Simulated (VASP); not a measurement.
# MoRh (P-6m2) in VASP: further runs, part 2 of 3

VASP 6.6.1. Earlier steps stand in the parts before.

### Step 4. Single point, PBEsol

This run uses another cell than the first one, of 14.61 Å³/atom, 1.058 times its volume.

The input, INCAR:

```
ALGO     = Normal         # electronic algorithm
EDIFF    = 1E-6           # SCF threshold, eV
ENCUT    = 520            # plane-wave cutoff, eV
GGA      = PS             # functional
ISIF     = 2              # what is computed and relaxed
ISMEAR   = 1              # smearing method
LASPH    = T              # aspherical terms in the spheres
LCHARG   = T              # write CHGCAR
LELF     = T              # ELF
LREAL    = F              # projectors in reciprocal space
LVHAR    = T            
LWAVE    = F              # write WAVECAR
NBANDS   = 22             # bands
NELM     = 80             # most SCF steps
PREC     = Accurate       # precision mode
SIGMA    = 0.05           # smearing width, eV
```

The input, KPOINTS:

```
k-points
0
Gamma
  12 12 7
```

The input, POSCAR:

```
MoRh
1.0
    2.7703605014      0.0000000000      0.0000000000
   -1.3851797552      2.3992025792      0.0000000000
    0.0000000000      0.0000000000      4.3975678426
Mo Rh
1 1
Direct
    0.0000000000      0.0000000000      0.5000000000
    0.3333333333      0.6666666667      0.0000000000
```

Potentials or basis: VASP PAW PBE potentials, release 64 (Mo_sv, Rh_pv).

Launch:

```
> cat potpaw_PBE.64/Mo_sv/POTCAR potpaw_PBE.64/Rh_pv/POTCAR > POTCAR
> mpirun -np 1 vasp_std > vasp.out
```

OUTCAR:

```text
EDIFF = 1E-6
   ENCUT = 520
   GGA = PS
   ISIF = 2
   ISMEAR = 1
   LASPH = T
   LREAL = F
   NELM = 80
   PREC = Accurate

 ion  position               nearest neighbor table
   1  0.000  0.000  0.500-   2 2.72   2 2.72   2 2.72   2 2.72   2 2.72   2 2.72
   2  0.333  0.667  0.000-   1 2.72   1 2.72   1 2.72   1 2.72   1 2.72   1 2.72

  LATTYP: Found a hexagonal cell.
 ALAT       =     2.7703605014
 C/A-ratio  =     1.5873630310

  Lattice vectors:

 A1 = (   2.7703605014,   0.0000000000,   0.0000000000)
 A2 = (  -1.3851797552,   2.3992025792,   0.0000000000)
 A3 = (   0.0000000000,   0.0000000000,   4.3975678426)

Analysis of symmetry for initial positions (statically):
=====================================================================
 Subroutine PRICEL returns:
 Original cell was already a primitive cell.

 Routine SETGRP: Setting up the symmetry group for a
 hexagonal supercell.

 Subroutine GETGRP returns: Found 12 space group operations
 (whereof 12 operations were pure point group operations)
 out of a pool of 24 trial point group operations.

The static configuration has the point symmetry D_3h.

Analysis of symmetry for dynamics (positions and initial velocities):
=====================================================================
 Subroutine PRICEL returns:
 Original cell was already a primitive cell.

 Routine SETGRP: Setting up the symmetry group for a
 hexagonal supercell.

 Subroutine GETGRP returns: Found 12 space group operations
 (whereof 12 operations were pure point group operations)
 out of a pool of 24 trial point group operations.

The dynamic configuration has the point symmetry D_3h.

 Subroutine INISYM returns: Found 12 space group operations
 (whereof 12 operations are pure point group operations),
 and found     1 'primitive' translations

----------------------------------------------------------------------------------------

                                     Primitive cell

  volume of cell :      29.2291

  direct lattice vectors                    reciprocal lattice vectors
     2.770360501  0.000000000  0.000000000     0.360963853  0.208402502  0.000000000
    -1.385179755  2.399202579  0.000000000     0.000000000  0.416805154  0.000000000
     0.000000000  0.000000000  4.397567843     0.000000000  0.000000000  0.227398425

  length of vectors
     2.770360501  2.770360260  4.397567843     0.416805117  0.416805154  0.227398425

  position of ions in fractional coordinates (direct lattice)
     0.000000000  0.000000000  0.500000000
     0.333333333  0.666666667  0.000000000

  ion indices of the primitive-cell ions
   primitive index   ion index
                 1           1
                 2           2

----------------------------------------------------------------------------------------

 KPOINTS: k-points

Automatic generation of k-mesh.
 Grid dimensions read from file:
 generate k-points for:   12   12    7

 Generating k-lattice:

  Cartesian coordinates                     Fractional coordinates (reciprocal lattice)
     0.030080321  0.017366875  0.000000000     0.083333333  0.000000000  0.000000000
     0.000000000  0.034733763  0.000000000     0.000000000  0.083333333  0.000000000
     0.000000000  0.000000000  0.032485489     0.000000000  0.000000000  0.142857143

  Length of vectors
     0.034733760  0.034733763  0.032485489

  Shift w.r.t. Gamma in fractional coordinates (k-lattice)
     0.000000000  0.000000000  0.000000000

 Subroutine IBZKPT returns following result:
 ===========================================

 Found     76 irreducible k-points:

 Following reciprocal coordinates:
            Coordinates               Weight
  0.000000  0.000000  0.000000      1.000000
  0.083333  0.000000  0.000000      6.000000
  0.166667  0.000000  0.000000      6.000000
  0.250000  0.000000  0.000000      6.000000
  0.333333 -0.000000  0.000000      6.000000
  0.416667  0.000000  0.000000      6.000000
[... 16 lines left out ...]
  0.250000  0.000000  0.142857     12.000000
  0.333333 -0.000000  0.142857     12.000000
 [... further k-points ...]
   k-points           NKPTS =     76   k-points in BZ     NKDIM =     76   number of bands    NBANDS=     22
   number of dos      NEDOS =    301   number of ions     NIONS =      2
   total plane-waves  NPLWV =  20736
   dimension x,y,z NGX =    24 NGY =   24 NGZ =   36
   dimension x,y,z NGXF=    48 NGYF=   48 NGZF=   72
   ions per type =               1   1
   NGX,Y,Z   is equivalent  to a cutoff of  14.40, 14.40, 13.61 a.u.
   NGXF,Y,Z  is equivalent  to a cutoff of  28.80, 28.80, 27.22 a.u.
 SYSTEM =  unknown system
   PREC   = accura    normal or accurate (medium, high low for compatibility)
   ISTART =      0    job   : 0-new  1-cont  2-samecut
   ICHARG =      2    charge: 1-file 2-atom 10-const
   ISPIN  =      1    spin polarized calculation?
   LNONCOLLINEAR =      F non collinear calculations
   LSORBIT =      F    spin-orbit coupling
   LASPH  =      T    aspherical Exc in radial PAW
   ENCUT  =  520.0 eV  38.22 Ry    6.18 a.u.   5.15  5.15  8.18*2*pi/ulx,y,z
   NELM   =     80;   NELMIN=  2; NELMDL= -5     # of ELM steps
   EDIFF  = 0.1E-05   stopping-criterion for ELM
   LREAL  =      F    real-space projection
   EDIFFG = 0.1E-04   stopping-criterion for IOM
   NSW    =      0    number of steps for IOM
   IBRION =     -1    ionic relax: 0-MD 1-quasi-New 2-CG
   NFREE  =      0    steps in history (QN), initial steepest desc. (CG)
   ISIF   =      2    stress and relaxation
   ISYM   =      2    0-nonsym 1-usesym 2-fastsym
   POTIM  = 0.5000    time-step for ionic-motion
   TEBEG  =    0.0;   TEEND  =   0.0 temperature during run
   PSTRESS=    0.0 pullay stress
   NELECT =      29.0000    total number of electrons
   NUPDOWN=      -1.0000    fix difference up-down
   EMIN   =  10.00;   EMAX   =-10.00  energy-range for DOS
   EFERMI =   0.00;   METHOD = LEGACY
   ISMEAR =     1;   SIGMA  =   0.05  broadening in eV -4-tet -1-fermi 0-gaus
   EFERMI_NEDOS =   21; number of points for ismear=-14 and -15
   IALGO  =     38    algorithm
   IMIX   =      4    mixing-type and parameters
     AMIX     =   0.40;   BMIX     =  1.00
     AMIX_MAG =   1.60;   BMIX_MAG =  1.00
  volume/ion in A,a.u.               =      14.61        98.62
  Fermi-wavevector in a.u.,A,eV,Ry     =   1.632810  3.085563 36.274052  2.666068
  Thomas-Fermi vector in A             =   2.724719
   LORBIT       =      0    0 simple, 1 ext, 2 COOP (PROOUT), +10 PAW based schemes
   GGA     = PS    functional components
   LHFCALC =     F    Hartree Fock is set to
   AEXX    =    0.0000 exact exchange contribution
   IVDW    =     0    specifies the selected vdW correction
   LEPSILON=     F    determine dielectric tensor
   LRPA    =     F    only Hartree local field effects (RPA)
 non-spin polarized calculation
 Methfessel and Paxton  Order N= 1 SIGMA  =   0.05
  energy-cutoff  :      520.00
  volume of cell :       29.23
 maximum number of plane-waves:       802
 NGX is ok and might be reduce to    24
   NGX = 11   NGY = 11   NGZ = 17

 number of electron      29.0000002 magnetization

 Free energy of the ion-electron system (eV)
  ---------------------------------------------------
  ext. energy  EPLUGINS =         0.00000000
  ---------------------------------------------------
  free energy    TOTEN  =       -20.13837007 eV

  energy without entropy =      -20.13885768  energy(sigma->0) =      -20.13853261

 E-fermi :  12.1017     XC(G=0): -13.8747

 val. band max:       12.0709757798   @ k =   0.3333   0.2500   0.4286
 cond. band min:      12.1243969846   @ k =   0.4167   0.0000   0.2857
 fundamental gap:      0.0534212048
 Fermi energy:        12.1016901925

 k-point     1 :       0.0000    0.0000    0.0000
  band No.  band energies     occupation
      1     -48.7696      2.00000
      2     -34.6378      2.00000
      3     -34.3042      2.00000
      4     -34.3042      2.00000
      5     -22.9368      2.00000
      6     -22.1809      2.00000
[... 14 lines left out ...]
     21      26.0497      0.00000
     22      28.7453      0.00000
[... 552 lines left out ...]
  band No.  band energies     occupation
      1     -48.6268      2.00000
      2     -34.6176      2.00000
      3     -34.5842      2.00000
      4     -34.3806      2.00000
      5     -23.0985      2.00000
      6     -22.8245      2.00000
[... 14 lines left out ...]
     21      24.2567      0.00000
     22      27.1663      0.00000

 [... further k-points ...]

------------------------ aborting loop because EDIFF is reached ----------------------------------------

  FORCE on cell =-STRESS in cart. coord.  units (eV):
  Direction    XX          YY          ZZ          XY          YZ          ZX
  --------------------------------------------------------------------------------------
  -------------------------------------------------------------------------------------
  Total       -1.3163731     -1.3163732     -0.5737646     -0.0000003     -0.0000000      0.0000000
  in kB      -72.1562314    -72.1562318    -31.4505748     -0.0000149     -0.0000000      0.0000000
  external PRESSURE =     -58.5876793 kB  Pullay stress =       0.0000000 kB

 VOLUME and BASIS-vectors are now :
 -----------------------------------------------------------------------------
  energy-cutoff  :      520.00
  volume of cell :       29.23
      direct lattice vectors                 reciprocal lattice vectors
     2.770360501  0.000000000  0.000000000     0.360963853  0.208402502  0.000000000
    -1.385179755  2.399202579  0.000000000     0.000000000  0.416805154  0.000000000
     0.000000000  0.000000000  4.397567843     0.000000000  0.000000000  0.227398425

 POSITION                                       TOTAL-FORCE (eV/Angst)
 -----------------------------------------------------------------------------------
      0.00000      0.00000      2.19878         0.000000      0.000000      0.000000
      0.00000      1.59947      0.00000        -0.000000      0.000000      0.000000
 -----------------------------------------------------------------------------------
    total drift:                                0.000002     -0.000000     -0.000000

  FREE ENERGIE OF THE ION-ELECTRON SYSTEM (eV)
  ---------------------------------------------------
  free  energy   TOTEN  =       -20.1383700657 eV

  energy  without entropy=      -20.1388576839  energy(sigma->0) =      -20.13853261
```

Wall time 32 s (1 thread of Intel Xeon Platinum 8259CL at 2.50GHz (Skylake/Cascade Lake), shared host); peak memory 0.18 GiB.

What came out:

```
Free energy : -20.1384 eV
Pressure    : -5.9 GPa
```

Stress tensor (GPa, compression positive):
```
-7.22  0.00  0.00
 0.00 -7.22  0.00
 0.00  0.00 -3.15
```

Caveat: the PAW data sets were made with another functional, which shifts forces and pressure a little.

[end of part 2 of 3]
